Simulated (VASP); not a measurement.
# Sn2Ru (I4/mcm) in VASP: single point with r2SCAN

Aim: the single point of Sn2Ru with r2SCAN.

Everything below comes from runs of VASP 6.6.1. Logs are shortened: lines on timing, memory, paths and dates and some standing lists are left out, and cuts for length are marked.

## 1. The cell of the first run

The structure is tetragonal, space group I4/mcm (No. 140). Conventional cell: a = 6.122 Å, b = 6.122 Å, c = 5.516 Å, α = 90.00°, β = 90.00°, γ = 90.00°. Sn (site symmetry m2m) has 4 Ru at 2.68 Å and 11 Sn at 2.79 to 3.39 Å within 3.5 Å. Within 3.5 Å of Ru (site symmetry 422) lie 8 Sn at 2.68 Å and 2 Ru at 2.76 Å.

## 2. Single point, r2SCAN (17.23 Å³/atom)

File POSCAR:

```
Sn2Ru
1.0
   -3.0608171674      3.0608171674      2.7579662622
    3.0608171674     -3.0608171674      2.7579662622
    3.0608171674      3.0608171674     -2.7579662622
Sn Ru
4 2
Direct
    0.6612626770      0.1612626770      0.8225253539
    0.1612626770      0.3387373230      0.5000000000
    0.3387373230      0.8387373230      0.1774746461
    0.8387373230      0.6612626770      0.5000000000
    0.2500000000      0.2500000000      0.0000000000
    0.7500000000      0.7500000000      0.0000000000
```

File INCAR.step1:

```
SYSTEM = Sn2Ru
  ALGO = Normal
  EDIFF = 1E-4
  ENCUT = 520
  GGA = PE
  ISMEAR = 0
  LASPH = .TRUE.
  LCHARG = .FALSE.
  LREAL = .FALSE.
  LWAVE = .TRUE.
  NBANDS = 51
  NELM = 100
  PREC = Accurate
  SIGMA = 0.1
```

File INCAR.step2:

```
SYSTEM = Sn2Ru
  ALGO = Normal
  EDIFF = 1E-6
  ENCUT = 520
  ISIF = 2
  ISMEAR = 0
  ISTART = 1
  LASPH = .TRUE.
  LCHARG = .FALSE.
  LMIXTAU = .TRUE.
  LREAL = .FALSE.
  LWAVE = .FALSE.
  METAGGA = R2SCAN
  NBANDS = 51
  NELM = 100
  PREC = Accurate
  SIGMA = 0.1
```

File KPOINTS:

```
k-points
0
G
  8 8 8
  0 0 0
```

Potentials or basis: VASP PAW PBE potentials, release 64 (Sn_d, Ru_pv).

Launch:

```sh
cat potpaw_PBE.64/Sn_d/POTCAR potpaw_PBE.64/Ru_pv/POTCAR > POTCAR
cp INCAR.step1 INCAR
mpirun -np 1 vasp_std > vasp.out
cp INCAR.step2 INCAR
mpirun -np 1 vasp_std > vasp.out
```

OUTCAR:

```text
SYSTEM = Sn2Ru
   EDIFF = 1E-6
   ENCUT = 520
   ISIF = 2
   ISMEAR = 0
   ISTART = 1
   LASPH = .TRUE.
   LREAL = .FALSE.
   METAGGA = R2SCAN
   NELM = 100
   PREC = Accurate

 ion  position               nearest neighbor table
   1  0.661  0.161  0.823-   5 2.68   6 2.68   5 2.68   6 2.68   3 2.79   3 3.16   3 3.16   4 3.25
                             2 3.25   2 3.25   4 3.25   4 3.39   2 3.39   2 3.39   4 3.39
   2  0.161  0.339  0.500-   6 2.68   5 2.68   5 2.68   6 2.68   4 2.79   4 3.16   4 3.16   1 3.25
                             3 3.25   3 3.25   1 3.25   1 3.39   3 3.39   1 3.39   3 3.39
   3  0.339  0.839  0.177-   5 2.68   6 2.68   5 2.68   6 2.68   1 2.79   1 3.16   1 3.16   4 3.25
                             2 3.25   4 3.25   2 3.25   4 3.39   2 3.39   4 3.39   2 3.39
   4  0.839  0.661  0.500-   5 2.68   6 2.68   6 2.68   5 2.68   2 2.79   2 3.16   2 3.16   3 3.25
                             1 3.25   1 3.25   3 3.25   3 3.39   1 3.39   1 3.39   3 3.39
   5  0.250  0.250  0.000-   3 2.68   1 2.68   2 2.68   2 2.68   4 2.68   4 2.68   3 2.68   1 2.68
                             6 2.76   6 2.76
   6  0.750  0.750  0.000-   3 2.68   1 2.68   4 2.68   4 2.68   2 2.68   2 2.68   1 2.68   3 2.68
                             5 2.76   5 2.76

  LATTYP: Found a body centered tetragonal cell.
 ALAT       =     6.1216343348
 C/A-ratio  =     0.9010555389

  Lattice vectors:

 A1 = (  -3.0608171674,   3.0608171674,   2.7579662622)
 A2 = (   3.0608171674,  -3.0608171674,   2.7579662622)
 A3 = (   3.0608171674,   3.0608171674,  -2.7579662622)

Analysis of symmetry for initial positions (statically):
=====================================================================
 Subroutine PRICEL returns:
 Original cell was already a primitive cell.

 Routine SETGRP: Setting up the symmetry group for a
 body centered tetragonal supercell.

 Subroutine GETGRP returns: Found 16 space group operations
 (whereof  8 operations were pure point group operations)
 out of a pool of 16 trial point group operations.

The static configuration has the point symmetry C_4h.
 The point group associated with its full space group is D_4h.

Analysis of symmetry for dynamics (positions and initial velocities):
=====================================================================
 Subroutine PRICEL returns:
 Original cell was already a primitive cell.

 Routine SETGRP: Setting up the symmetry group for a
 body centered tetragonal supercell.

 Subroutine GETGRP returns: Found 16 space group operations
 (whereof  8 operations were pure point group operations)
 out of a pool of 16 trial point group operations.

[... 115 lines left out ...]
   ISIF   =      2    stress and relaxation
   ISYM   =      2    0-nonsym 1-usesym 2-fastsym
   POTIM  = 0.5000    time-step for ionic-motion
   TEBEG  =    0.0;   TEEND  =   0.0 temperature during run
   PSTRESS=    0.0 pullay stress
   NELECT =      84.0000    total number of electrons
   NUPDOWN=      -1.0000    fix difference up-down
   EMIN   =  10.00;   EMAX   =-10.00  energy-range for DOS
   EFERMI =   0.00;   METHOD = LEGACY
   ISMEAR =     0;   SIGMA  =   0.10  broadening in eV -4-tet -1-fermi 0-gaus
   EFERMI_NEDOS =   21; number of points for ismear=-14 and -15
   IALGO  =     38    algorithm
   IMIX   =      4    mixing-type and parameters
     AMIX     =   0.40;   BMIX     =  1.00
     AMIX_MAG =   1.60;   BMIX_MAG =  1.00
  volume/ion in A,a.u.               =      17.23       116.24
  Fermi-wavevector in a.u.,A,eV,Ry     =   1.527777  2.887080 31.757401  2.334103
  Thomas-Fermi vector in A             =   2.635627
   LORBIT       =      0    0 simple, 1 ext, 2 COOP (PROOUT), +10 PAW based schemes
   METAGGA = R2SCAN    functional components
   LHFCALC =     F    Hartree Fock is set to
   AEXX    =    0.0000 exact exchange contribution
   IVDW    =     0    specifies the selected vdW correction
   LEPSILON=     F    determine dielectric tensor
   LRPA    =     F    only Hartree local field effects (RPA)
 non-spin polarized calculation
 Gauss-broadening in eV      SIGMA  =   0.10
  energy-cutoff  :      520.00
  volume of cell :      103.35
 maximum number of plane-waves:      2823
 NGX is ok and might be reduce to    40
   NGX = 19   NGY = 19   NGZ = 19

 number of electron      84.0000028 magnetization

 Free energy of the ion-electron system (eV)
  ---------------------------------------------------
  ext. energy  EPLUGINS =         0.00000000
  ---------------------------------------------------
  free energy    TOTEN  =      -149.43372798 eV

  energy without entropy =     -149.41835487  energy(sigma->0) =     -149.42604142

 E-fermi :  12.5950     XC(G=0): -13.7612

 val. band max:       12.5874198828   @ k =  -0.1250  -0.2500   0.1250
 cond. band min:      12.6339540672   @ k =   0.2500   0.1250   0.0000
 fundamental gap:      0.0465341844
 Fermi energy:        12.5949821864

 k-point     1 :       0.0000    0.0000    0.0000
  band No.  band energies     occupation
      1     -31.2751      2.00000
      2     -30.9801      2.00000
      3     -30.9801      2.00000
      4     -30.9247      2.00000
      5     -30.9247      2.00000
      6     -30.7808      2.00000
[... 1285 lines left out ...]
     50      17.5194      0.00000
     51      19.2574      0.00000

 [... further k-points ...]

------------------------ aborting loop because EDIFF is reached ----------------------------------------

  FORCE on cell =-STRESS in cart. coord.  units (eV):
  Direction    XX          YY          ZZ          XY          YZ          ZX
  --------------------------------------------------------------------------------------
  -------------------------------------------------------------------------------------
  Total       15.5029353     15.5029353     15.5105777      0.0000000      0.0000000     -0.0000000
  in kB      240.3260228    240.3260228    240.4444957      0.0000000      0.0000000     -0.0000000
  external PRESSURE =     240.3655137 kB  Pullay stress =       0.0000000 kB

 VOLUME and BASIS-vectors are now :
 -----------------------------------------------------------------------------
  energy-cutoff  :      520.00
  volume of cell :      103.35
      direct lattice vectors                 reciprocal lattice vectors
    -3.060817167  3.060817167  2.757966262     0.000000000  0.163355069  0.181293008
     3.060817167 -3.060817167  2.757966262     0.163355069  0.000000000  0.181293008
     3.060817167  3.060817167 -2.757966262     0.163355069  0.163355069  0.000000000

 POSITION                                       TOTAL-FORCE (eV/Angst)
 -----------------------------------------------------------------------------------
      0.98719      4.04801      0.00000        -0.024741     -0.024741     -0.000000
      2.07363      0.98719      0.00000         0.024741     -0.024741      0.000000
      2.07363     -0.98719      2.75797         0.024741      0.024741     -0.000000
      0.98719      2.07363      2.75797        -0.024741      0.024741      0.000000
      0.00000      0.00000      1.37898        -0.000000      0.000000      0.000000
      0.00000      0.00000      4.13695         0.000000     -0.000000      0.000000
 -----------------------------------------------------------------------------------
    total drift:                               -0.000000     -0.000000      0.000000

  FREE ENERGIE OF THE ION-ELECTRON SYSTEM (eV)
  ---------------------------------------------------
  free  energy   TOTEN  =      -149.4337279814 eV

  energy  without entropy=     -149.4183548675  energy(sigma->0) =     -149.42604142
```

Wall time 29 min (1 thread of AMD EPYC 7R13, shared host); peak memory 0.39 GiB.

Results:

* Free energy: -149.4337 eV
* Pressure: 24.0 GPa
* Largest force: 0.035 eV/Å
* Band gap on the k mesh: zero (bands 42 and 43 overlap by 1.10 eV)

Forces on the atoms (eV/Å):
```
Sn  -0.025 -0.025  0.000
Sn   0.025 -0.025  0.000
Sn   0.025  0.025  0.000
Sn  -0.025  0.025  0.000
Ru   0.000  0.000  0.000
Ru   0.000  0.000  0.000
```

Caveat: the cell stands under pressure; the PAW data sets were made with another functional, which shifts forces and pressure a little; spin-orbit coupling is left out, which moves the levels of the heavy elements.

The gap in the log of VASP goes by the Fermi energy; the results here count the filled bands.